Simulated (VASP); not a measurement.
# TaRh3 (Pm-3m) in VASP: further runs

Runs on TaRh3. Level: PBEsol. Tasks: single point, relaxation of cell and atoms.

All numbers are computed with VASP 6.6.1; they aren't measurements. Logs are shortened: lines on timing, memory, paths and dates and some standing lists are left out, and cuts for length are marked.

## Step 1: The cell of the first run

It takes space group Pm-3m (No. 221, cubic). Conventional cell: a = 3.846 Å, b = 3.846 Å, c = 3.846 Å, α = 90.00°, β = 90.00°, γ = 90.00°. Ta (site symmetry m-3m) has 12 Rh at 2.72 Å within 3.6 Å. Within 3.6 Å of Rh (site symmetry 4/mmm) lie 4 Ta at 2.72 Å and 8 Rh at 2.72 Å.

## Step 2: Single point, PBEsol

Contents of INCAR:

```
SYSTEM = TaRh3
  PREC = Accurate
  ENCUT = 520
  EDIFF = 1E-6
  ISMEAR = 0
  SIGMA = 0.1
  LREAL = .FALSE.
  LASPH = .TRUE.
  NELM = 80
  ALGO = Normal
  ISIF = 2
  LWAVE = .FALSE.
  LCHARG = .FALSE.
  GGA = PS
  NBANDS = 36
```

Contents of KPOINTS:

```
regular mesh
0
G
  9 9 9
  0 0 0
```

Contents of POSCAR:

```
TaRh3
1.0
    3.8459192282      0.0000000000      0.0000000000
    0.0000000000      3.8459192282      0.0000000000
    0.0000000000      0.0000000000      3.8459192282
Ta Rh
1 3
Direct
    0.0000000000      0.0000000000      0.0000000000
    0.5000000000      0.5000000000      0.0000000000
    0.0000000000      0.5000000000      0.5000000000
    0.5000000000      0.0000000000      0.5000000000
```

Potentials or basis: VASP PAW PBE potentials, release 64 (Ta_pv, Rh_pv).

Launch:

```sh
cat potpaw_PBE.64/Ta_pv/POTCAR potpaw_PBE.64/Rh_pv/POTCAR > POTCAR
mpirun -np 1 vasp_std > vasp.out
```

OUTCAR:

```text
SYSTEM = TaRh3
   PREC = Accurate
   ENCUT = 520
   EDIFF = 1E-6
   ISMEAR = 0
   LREAL = .FALSE.
   LASPH = .TRUE.
   NELM = 80
   ISIF = 2
   GGA = PS

 ion  position               nearest neighbor table
   1  0.000  0.000  0.000-   2 2.72   3 2.72   4 2.72   3 2.72   4 2.72   2 2.72   3 2.72   3 2.72
                             2 2.72   4 2.72   4 2.72   2 2.72
   2  0.500  0.500  0.000-   1 2.72   3 2.72   4 2.72   3 2.72   4 2.72   1 2.72   4 2.72   4 2.72
                             1 2.72   3 2.72   3 2.72   1 2.72
   3  0.000  0.500  0.500-   1 2.72   2 2.72   4 2.72   1 2.72   2 2.72   1 2.72   4 2.72   1 2.72
                             2 2.72   4 2.72   2 2.72   4 2.72
   4  0.500  0.000  0.500-   1 2.72   2 2.72   3 2.72   1 2.72   2 2.72   2 2.72   3 2.72   2 2.72
                             1 2.72   3 2.72   1 2.72   3 2.72

  LATTYP: Found a simple cubic cell.
 ALAT       =     3.8459192282

  Lattice vectors:

 A1 = (   3.8459192282,   0.0000000000,   0.0000000000)
 A2 = (   0.0000000000,   3.8459192282,   0.0000000000)
 A3 = (   0.0000000000,   0.0000000000,   3.8459192282)

Analysis of symmetry for initial positions (statically):
=====================================================================
 Subroutine PRICEL returns:
 Original cell was already a primitive cell.

 Routine SETGRP: Setting up the symmetry group for a
 simple cubic supercell.

 Subroutine GETGRP returns: Found 48 space group operations
 (whereof 48 operations were pure point group operations)
 out of a pool of 48 trial point group operations.

The static configuration has the point symmetry O_h .

Analysis of symmetry for dynamics (positions and initial velocities):
=====================================================================
 Subroutine PRICEL returns:
 Original cell was already a primitive cell.

 Routine SETGRP: Setting up the symmetry group for a
 simple cubic supercell.

 Subroutine GETGRP returns: Found 48 space group operations
 (whereof 48 operations were pure point group operations)
 out of a pool of 48 trial point group operations.

The dynamic configuration has the point symmetry O_h .

 Subroutine INISYM returns: Found 48 space group operations
 (whereof 48 operations are pure point group operations),
 and found     1 'primitive' translations

----------------------------------------------------------------------------------------

                                     Primitive cell

  volume of cell :      56.8854

  direct lattice vectors                    reciprocal lattice vectors
     3.845919228  0.000000000  0.000000000     0.260015861  0.000000000  0.000000000
     0.000000000  3.845919228  0.000000000     0.000000000  0.260015861  0.000000000
     0.000000000  0.000000000  3.845919228     0.000000000  0.000000000  0.260015861

  length of vectors
     3.845919228  3.845919228  3.845919228     0.260015861  0.260015861  0.260015861

  position of ions in fractional coordinates (direct lattice)
     0.000000000  0.000000000  0.000000000
     0.500000000  0.500000000  0.000000000
     0.000000000  0.500000000  0.500000000
     0.500000000  0.000000000  0.500000000

  ion indices of the primitive-cell ions
   primitive index   ion index
                 1           1
                 2           2
                 3           3
                 4           4

----------------------------------------------------------------------------------------

 KPOINTS: regular mesh

Automatic generation of k-mesh.
 Grid dimensions read from file:
 generate k-points for:    9    9    9

 Generating k-lattice:

  Cartesian coordinates                     Fractional coordinates (reciprocal lattice)
     0.028890651  0.000000000  0.000000000     0.111111111  0.000000000  0.000000000
     0.000000000  0.028890651  0.000000000     0.000000000  0.111111111  0.000000000
     0.000000000  0.000000000  0.028890651     0.000000000  0.000000000  0.111111111

  Length of vectors
     0.028890651  0.028890651  0.028890651

  Shift w.r.t. Gamma in fractional coordinates (k-lattice)
     0.000000000  0.000000000  0.000000000

 Subroutine IBZKPT returns following result:
 ===========================================

 Found     35 irreducible k-points:

 Following reciprocal coordinates:
            Coordinates               Weight
  0.000000  0.000000  0.000000      1.000000
  0.111111  0.000000  0.000000      6.000000
  0.222222  0.000000  0.000000      6.000000
  0.333333  0.000000  0.000000      6.000000
  0.444444  0.000000  0.000000      6.000000
  0.111111  0.111111  0.000000     12.000000
[... 16 lines left out ...]
  0.333333  0.333333  0.111111     24.000000
  0.444444  0.333333  0.111111     48.000000
 [... further k-points ...]
   k-points           NKPTS =     35   k-points in BZ     NKDIM =     35   number of bands    NBANDS=     36
   number of dos      NEDOS =    301   number of ions     NIONS =      4
   total plane-waves  NPLWV =  27000
   dimension x,y,z NGX =    30 NGY =   30 NGZ =   30
   dimension x,y,z NGXF=    60 NGYF=   60 NGZF=   60
   ions per type =               1   3
   NGX,Y,Z   is equivalent  to a cutoff of  12.97, 12.97, 12.97 a.u.
   NGXF,Y,Z  is equivalent  to a cutoff of  25.94, 25.94, 25.94 a.u.
 SYSTEM =  TaRh3
   PREC   = accura    normal or accurate (medium, high low for compatibility)
   ISTART =      0    job   : 0-new  1-cont  2-samecut
   ICHARG =      2    charge: 1-file 2-atom 10-const
   ISPIN  =      1    spin polarized calculation?
   LNONCOLLINEAR =      F non collinear calculations
   LSORBIT =      F    spin-orbit coupling
   LASPH  =      T    aspherical Exc in radial PAW
   ENCUT  =  520.0 eV  38.22 Ry    6.18 a.u.   7.15  7.15  7.15*2*pi/ulx,y,z
   NELM   =     80;   NELMIN=  2; NELMDL= -5     # of ELM steps
   EDIFF  = 0.1E-05   stopping-criterion for ELM
   LREAL  =      F    real-space projection
   EDIFFG = 0.1E-04   stopping-criterion for IOM
   NSW    =      0    number of steps for IOM
   IBRION =     -1    ionic relax: 0-MD 1-quasi-New 2-CG
   NFREE  =      0    steps in history (QN), initial steepest desc. (CG)
   ISIF   =      2    stress and relaxation
   ISYM   =      2    0-nonsym 1-usesym 2-fastsym
   POTIM  = 0.5000    time-step for ionic-motion
   TEBEG  =    0.0;   TEEND  =   0.0 temperature during run
   PSTRESS=    0.0 pullay stress
   NELECT =      56.0000    total number of electrons
   NUPDOWN=      -1.0000    fix difference up-down
   EMIN   =  10.00;   EMAX   =-10.00  energy-range for DOS
   EFERMI =   0.00;   METHOD = LEGACY
   ISMEAR =     0;   SIGMA  =   0.10  broadening in eV -4-tet -1-fermi 0-gaus
   EFERMI_NEDOS =   21; number of points for ismear=-14 and -15
   IALGO  =     38    algorithm
   IMIX   =      4    mixing-type and parameters
     AMIX     =   0.40;   BMIX     =  1.00
     AMIX_MAG =   1.60;   BMIX_MAG =  1.00
  volume/ion in A,a.u.               =      14.22        95.97
  Fermi-wavevector in a.u.,A,eV,Ry     =   1.628561  3.077534 36.085518  2.652211
  Thomas-Fermi vector in A             =   2.721171
   LORBIT       =      0    0 simple, 1 ext, 2 COOP (PROOUT), +10 PAW based schemes
   GGA     = PS    functional components
   LHFCALC =     F    Hartree Fock is set to
   AEXX    =    0.0000 exact exchange contribution
   IVDW    =     0    specifies the selected vdW correction
   LEPSILON=     F    determine dielectric tensor
   LRPA    =     F    only Hartree local field effects (RPA)
 non-spin polarized calculation
 Gauss-broadening in eV      SIGMA  =   0.10
  energy-cutoff  :      520.00
  volume of cell :       56.89
 maximum number of plane-waves:      1551
 NGX is ok and might be reduce to    30
   NGX = 15   NGY = 15   NGZ = 15

 number of electron      56.0000036 magnetization

 Free energy of the ion-electron system (eV)
  ---------------------------------------------------
  ext. energy  EPLUGINS =         0.00000000
  ---------------------------------------------------
  free energy    TOTEN  =       -39.45770386 eV

  energy without entropy =      -39.44921832  energy(sigma->0) =      -39.45346109

 E-fermi :  10.4945     XC(G=0): -14.0177

 val. band max:       10.4707245510   @ k =   0.2222   0.0000   0.0000
 cond. band min:      10.5026891250   @ k =   0.1111   0.1111   0.1111
 fundamental gap:      0.0319645740
 Fermi energy:        10.4945243088

 k-point     1 :       0.0000    0.0000    0.0000
  band No.  band energies     occupation
      1     -36.1790      2.00000
      2     -36.1790      2.00000
      3     -36.1790      2.00000
      4     -35.9371      2.00000
      5     -35.9371      2.00000
      6     -35.9371      2.00000
[... 28 lines left out ...]
     35      15.1175      0.00000
     36      15.1175      0.00000

 k-point     2 :       0.1111    0.0000    0.0000
  band No.  band energies     occupation
      1     -36.1710      2.00000
      2     -36.1710      2.00000
      3     -36.1665      2.00000
      4     -35.9396      2.00000
      5     -35.9396      2.00000
      6     -35.9380      2.00000
[... 28 lines left out ...]
     35      15.7983      0.00000
     36      15.7983      0.00000

 k-point     3 :       0.2222    0.0000    0.0000
  band No.  band energies     occupation
      1     -36.1488      2.00000
      2     -36.1488      2.00000
      3     -36.1311      2.00000
      4     -35.9473      2.00000
      5     -35.9473      2.00000
      6     -35.9402      2.00000
[... 28 lines left out ...]
     35      17.1362      0.00000
     36      17.1362      0.00000

 k-point     4 :       0.3333    0.0000    0.0000
  band No.  band energies     occupation
      1     -36.1184      2.00000
      2     -36.1184      2.00000
      3     -36.0789      2.00000
      4     -35.9612      2.00000
      5     -35.9612      2.00000
      6     -35.9427      2.00000
[... 28 lines left out ...]
     35      18.6186      0.00000
     36      18.6186      0.00000

 k-point     5 :       0.4444    0.0000    0.0000
  band No.  band energies     occupation
      1     -36.0926      2.00000
      2     -36.0926      2.00000
      3     -36.0275      2.00000
      4     -35.9761      2.00000
      5     -35.9761      2.00000
      6     -35.9443      2.00000
[... 655 lines left out ...]
 k-point    22 :       0.4444    0.2222    0.1111
  band No.  band energies     occupation
      1     -36.1311      2.00000
      2     -36.0981      2.00000
      3     -36.0492      2.00000
      4     -36.0093      2.00000
      5     -35.9517      2.00000
      6     -35.9165      2.00000
[... 28 lines left out ...]
     35      17.6841      0.00000
     36      18.4302      0.00000

 k-point    23 :       0.3333    0.3333    0.1111
  band No.  band energies     occupation
      1     -36.1600      2.00000
      2     -36.1012      2.00000
      3     -36.0493      2.00000
      4     -36.0002      2.00000
      5     -35.9467      2.00000
      6     -35.9299      2.00000
[... 28 lines left out ...]
     35      16.1456      0.00000
     36      17.9454      0.00000

 k-point    24 :       0.4444    0.3333    0.1111
  band No.  band energies     occupation
      1     -36.1520      2.00000
      2     -36.1148      2.00000
      3     -36.0493      2.00000
      4     -36.0088      2.00000
      5     -35.9555      2.00000
      6     -35.9160      2.00000
[... 28 lines left out ...]
     35      16.3693      0.00000
     36      17.3078      0.00000

 [... further k-points ...]

------------------------ aborting loop because EDIFF is reached ----------------------------------------

  FORCE on cell =-STRESS in cart. coord.  units (eV):
  Direction    XX          YY          ZZ          XY          YZ          ZX
  --------------------------------------------------------------------------------------
  -------------------------------------------------------------------------------------
  Total        0.0585604      0.0585604      0.0585604     -0.0000000      0.0000000      0.0000000
  in kB        1.6493539      1.6493539      1.6493539     -0.0000000      0.0000000      0.0000000
  external PRESSURE =       1.6493539 kB  Pullay stress =       0.0000000 kB

 VOLUME and BASIS-vectors are now :
 -----------------------------------------------------------------------------
  energy-cutoff  :      520.00
  volume of cell :       56.89
      direct lattice vectors                 reciprocal lattice vectors
     3.845919228  0.000000000  0.000000000     0.260015861  0.000000000  0.000000000
     0.000000000  3.845919228  0.000000000     0.000000000  0.260015861  0.000000000
     0.000000000  0.000000000  3.845919228     0.000000000  0.000000000  0.260015861

 POSITION                                       TOTAL-FORCE (eV/Angst)
 -----------------------------------------------------------------------------------
      0.00000      0.00000      0.00000         0.000000      0.000000      0.000000
      1.92296      1.92296      0.00000         0.000000      0.000000      0.000000
      0.00000      1.92296      1.92296         0.000000      0.000000      0.000000
      1.92296      0.00000      1.92296         0.000000      0.000000      0.000000
 -----------------------------------------------------------------------------------
    total drift:                                0.000000      0.000000     -0.000000

  FREE ENERGIE OF THE ION-ELECTRON SYSTEM (eV)
  ---------------------------------------------------
  free  energy   TOTEN  =       -39.4577038572 eV

  energy  without entropy=      -39.4492183222  energy(sigma->0) =      -39.45346109
```

Run time: 35 s. Hardware: 1 thread of Intel Xeon 6975P-C (Granite Rapids), shared host; peak memory 0.2 GiB.

What came out:

* Free energy: -39.4577 eV
* Pressure: 0.2 GPa
* Band gap on the k mesh: zero (bands 28 and 29 overlap by 1.92 eV)

Levels at points of the mesh, in eV from the Fermi level:
```csv
k point,band 26,band 27,band 28,band 29,band 30,band 31
"(0.00, 0.00, 0.00)",1.02,1.02,1.02,3.23,3.23,3.34
```

Caveat: the PAW data sets were made with another functional, which shifts forces and pressure a little; spin-orbit coupling is left out, which moves the levels of the heavy elements.

## Step 3: Single point, PBEsol

Contents of INCAR:

```
PREC = Accurate ; ENCUT = 520
EDIFF = 1E-7 ; ISMEAR = 0
SIGMA = 0.1 ; LREAL = F
LASPH = T ; NELM = 80
ALGO = Fast ; ISIF = 2
LWAVE = F ; LCHARG = F
GGA = PS ; NBANDS = 36
```

Contents of KPOINTS:

```
regular mesh
0
Gamma
  12 12 12
```

Changes to POSCAR since step 2:

```diff
@@ -9,4 +9,4 @@
     0.0000000000      0.0000000000      0.0000000000
-    0.5000000000      0.5000000000      0.0000000000
     0.0000000000      0.5000000000      0.5000000000
     0.5000000000      0.0000000000      0.5000000000
+    0.5000000000      0.5000000000      0.0000000000
```

Potentials or basis: VASP PAW PBE potentials, release 64 (Ta_pv, Rh_pv).

Launch:

```sh
cat potpaw_PBE.64/Ta_pv/POTCAR potpaw_PBE.64/Rh_pv/POTCAR > POTCAR
mpirun -np 1 vasp_std > vasp.out
```

Wall time 93 s (1 thread of Intel Xeon 6975P-C (Granite Rapids), shared host); peak memory 0.26 GiB.

It converged, with:

* Free energy: -39.4548 eV
* Pressure: 0.1 GPa
* Band gap on the k mesh: zero (bands 28 and 29 overlap by 2.02 eV)

Levels at points of the mesh, in eV from the Fermi level:
| k point | band 24 | band 25 | band 26 | band 27 | band 28 | band 29 | band 30 | band 31 | band 32 | band 33 |
| --- | --- | --- | --- | --- | --- | --- | --- | --- | --- | --- |
| (0.00, 0.00, 0.00) | -0.53 | 0.47 | 1.01 | 1.01 | 1.01 | 3.21 | 3.21 | 3.33 | 3.33 | 3.33 |
| (0.50, 0.00, 0.00) | -1.53 | -1.44 | -1.44 | -1.32 | -0.20 | 0.75 | 0.75 | 1.01 | 1.65 | 2.12 |
| (0.50, 0.50, 0.00) | -2.43 | -1.96 | -1.78 | -1.78 | -1.23 | -1.01 | 1.41 | 1.41 | 1.71 | 3.04 |
| (0.50, 0.50, 0.50) | -2.30 | 0.56 | 0.56 | 0.56 | 0.67 | 0.84 | 0.84 | 0.84 | 2.85 | 2.85 |

Caveat: the PAW data sets were made with another functional, which shifts forces and pressure a little; spin-orbit coupling is left out, which moves the levels of the heavy elements.

## Step 4: Relaxation of cell and atoms, PBEsol

This run uses another cell than the first one, of 14.38 Å³/atom.

Contents of INCAR:

```
SYSTEM = TaRh3
ALGO     = Fast           ! electronic algorithm
EDIFF    = 1E-6           ! SCF threshold, eV
EDIFFG   = -0.005         ! ionic threshold
ENCUT    = 600            ! plane-wave cutoff, eV
GGA      = PS             ! functional
IBRION   = 2              ! ionic algorithm
ISIF     = 3              ! what is computed and relaxed
ISMEAR   = 0              ! smearing method
LASPH    = .TRUE.         ! aspherical terms in the spheres
LCHARG   = .FALSE.        ! write CHGCAR
LREAL    = .FALSE.        ! projectors in reciprocal space
LWAVE    = .FALSE.        ! write WAVECAR
NELM     = 60             ! most SCF steps
NSW      = 100            ! ionic steps
PREC     = Accurate       ! precision mode
SIGMA    = 0.1            ! smearing width, eV
```

Contents of KPOINTS:

```
k-points
0
G
  12 12 12
  0 0 0
```

Contents of POSCAR:

```
TaRh3
1.0
    3.8600009844      0.0000000000      0.0000000000
    0.0000000000      3.8600009844      0.0000000000
    0.0000000000      0.0000000000      3.8600009844
Ta Rh
1 3
Direct
    0.0000000000      0.0000000000      0.0000000000
    0.0000000000      0.5000000000      0.5000000000
    0.5000000000      0.0000000000      0.5000000000
    0.5000000000      0.5000000000      0.0000000000
```

Launch:

```sh
cat potpaw_PBE.64/Ta_pv/POTCAR potpaw_PBE.64/Rh_pv/POTCAR > POTCAR
mpirun -np 1 vasp_std > vasp.out
```

Wall time 5.5 min (1 thread of Intel Xeon 6975P-C (Granite Rapids), shared host); peak memory 0.3 GiB.

The run converged. Its results:

```yaml
Free_energy: -39.4570 eV
Relaxed_volume: 14.22 Å³/atom
Relaxed_cell: a = 3.846 Å, b = 3.846 Å, c = 3.846 Å, α = 90.00°, β = 90.00°, γ = 90.00°
Space_group_after_relaxing_to_0.1_Å: Pm-3m (No. 221)
Energy_gained_by_relaxing: 1.5 meV/atom
Ionic_steps: 6
Pressure_after_relaxing: 0.0 GPa
Band_gap_on_the_k_mesh: zero (bands 28 and 29 overlap by 2.02 eV)
```

Step by step:
```tsv
step	energy change (eV)	largest force (eV/Å)	pressure (GPa)	volume (Å³)
1	0.0000	0.0000	-3.04	57.51
2	0.0390	0.0000	9.14	55.27
3	-0.0060	0.0000	-0.13	56.90
4	-0.0060	0.0000	0.09	56.88
5	-0.0060	0.0000	-0.22	56.94
6	-0.0060	0.0000	-0.01	56.90
```

Final structure:
```
CELL_PARAMETERS angstrom
3.84620 0.00000 0.00000
0.00000 3.84620 0.00000
0.00000 0.00000 3.84620
ATOMIC_POSITIONS crystal
Ta 0.00000 0.00000 0.00000
Rh 0.00000 0.50000 0.50000
Rh 0.50000 0.00000 0.50000
Rh 0.50000 0.50000 0.00000
```

Levels at points of the mesh, in eV from the Fermi level:
```tsv
k point	band 24	band 25	band 26	band 27	band 28	band 29	band 30	band 31	band 32	band 33
(0.00, 0.00, 0.00)	-0.53	0.47	1.00	1.00	1.00	3.21	3.21	3.33	3.33	3.33
(0.50, 0.00, 0.00)	-1.53	-1.44	-1.44	-1.32	-0.21	0.75	0.75	1.01	1.65	2.12
(0.50, 0.50, 0.00)	-2.43	-1.96	-1.78	-1.78	-1.23	-1.01	1.41	1.41	1.71	3.04
(0.50, 0.50, 0.50)	-2.30	0.56	0.56	0.56	0.68	0.84	0.84	0.84	2.85	2.85
```

Caveat: the PAW data sets were made with another functional, which shifts forces and pressure a little; spin-orbit coupling is left out, which moves the levels of the heavy elements.

## Step 5: Overview

```csv
task,cell,k mesh,cutoff (eV),gap on the mesh (eV),pressure (GPa)
single point,"a = 3.846 Å, 4 atoms",9 × 9 × 9,520,none,0.2
single point,"a = 3.846 Å, 4 atoms",12 × 12 × 12,520,none,0.1
relaxation of cell and atoms,"relaxed from a = 3.860 Å, 4 atoms",12 × 12 × 12,600,none,0.0
```

Alike in all rows: level PBEsol; potentials or basis VASP PAW PBE potentials, release 64 (Ta_pv, Rh_pv); no spin polarisation; smearing gaussian 0.1 eV.

Caveats: the PAW data sets were made with another functional, which shifts forces and pressure a little; spin-orbit coupling is left out, which moves the levels of the heavy elements.

Total energies depend on the potentials used, so only differences within one code and one set of settings carry meaning.
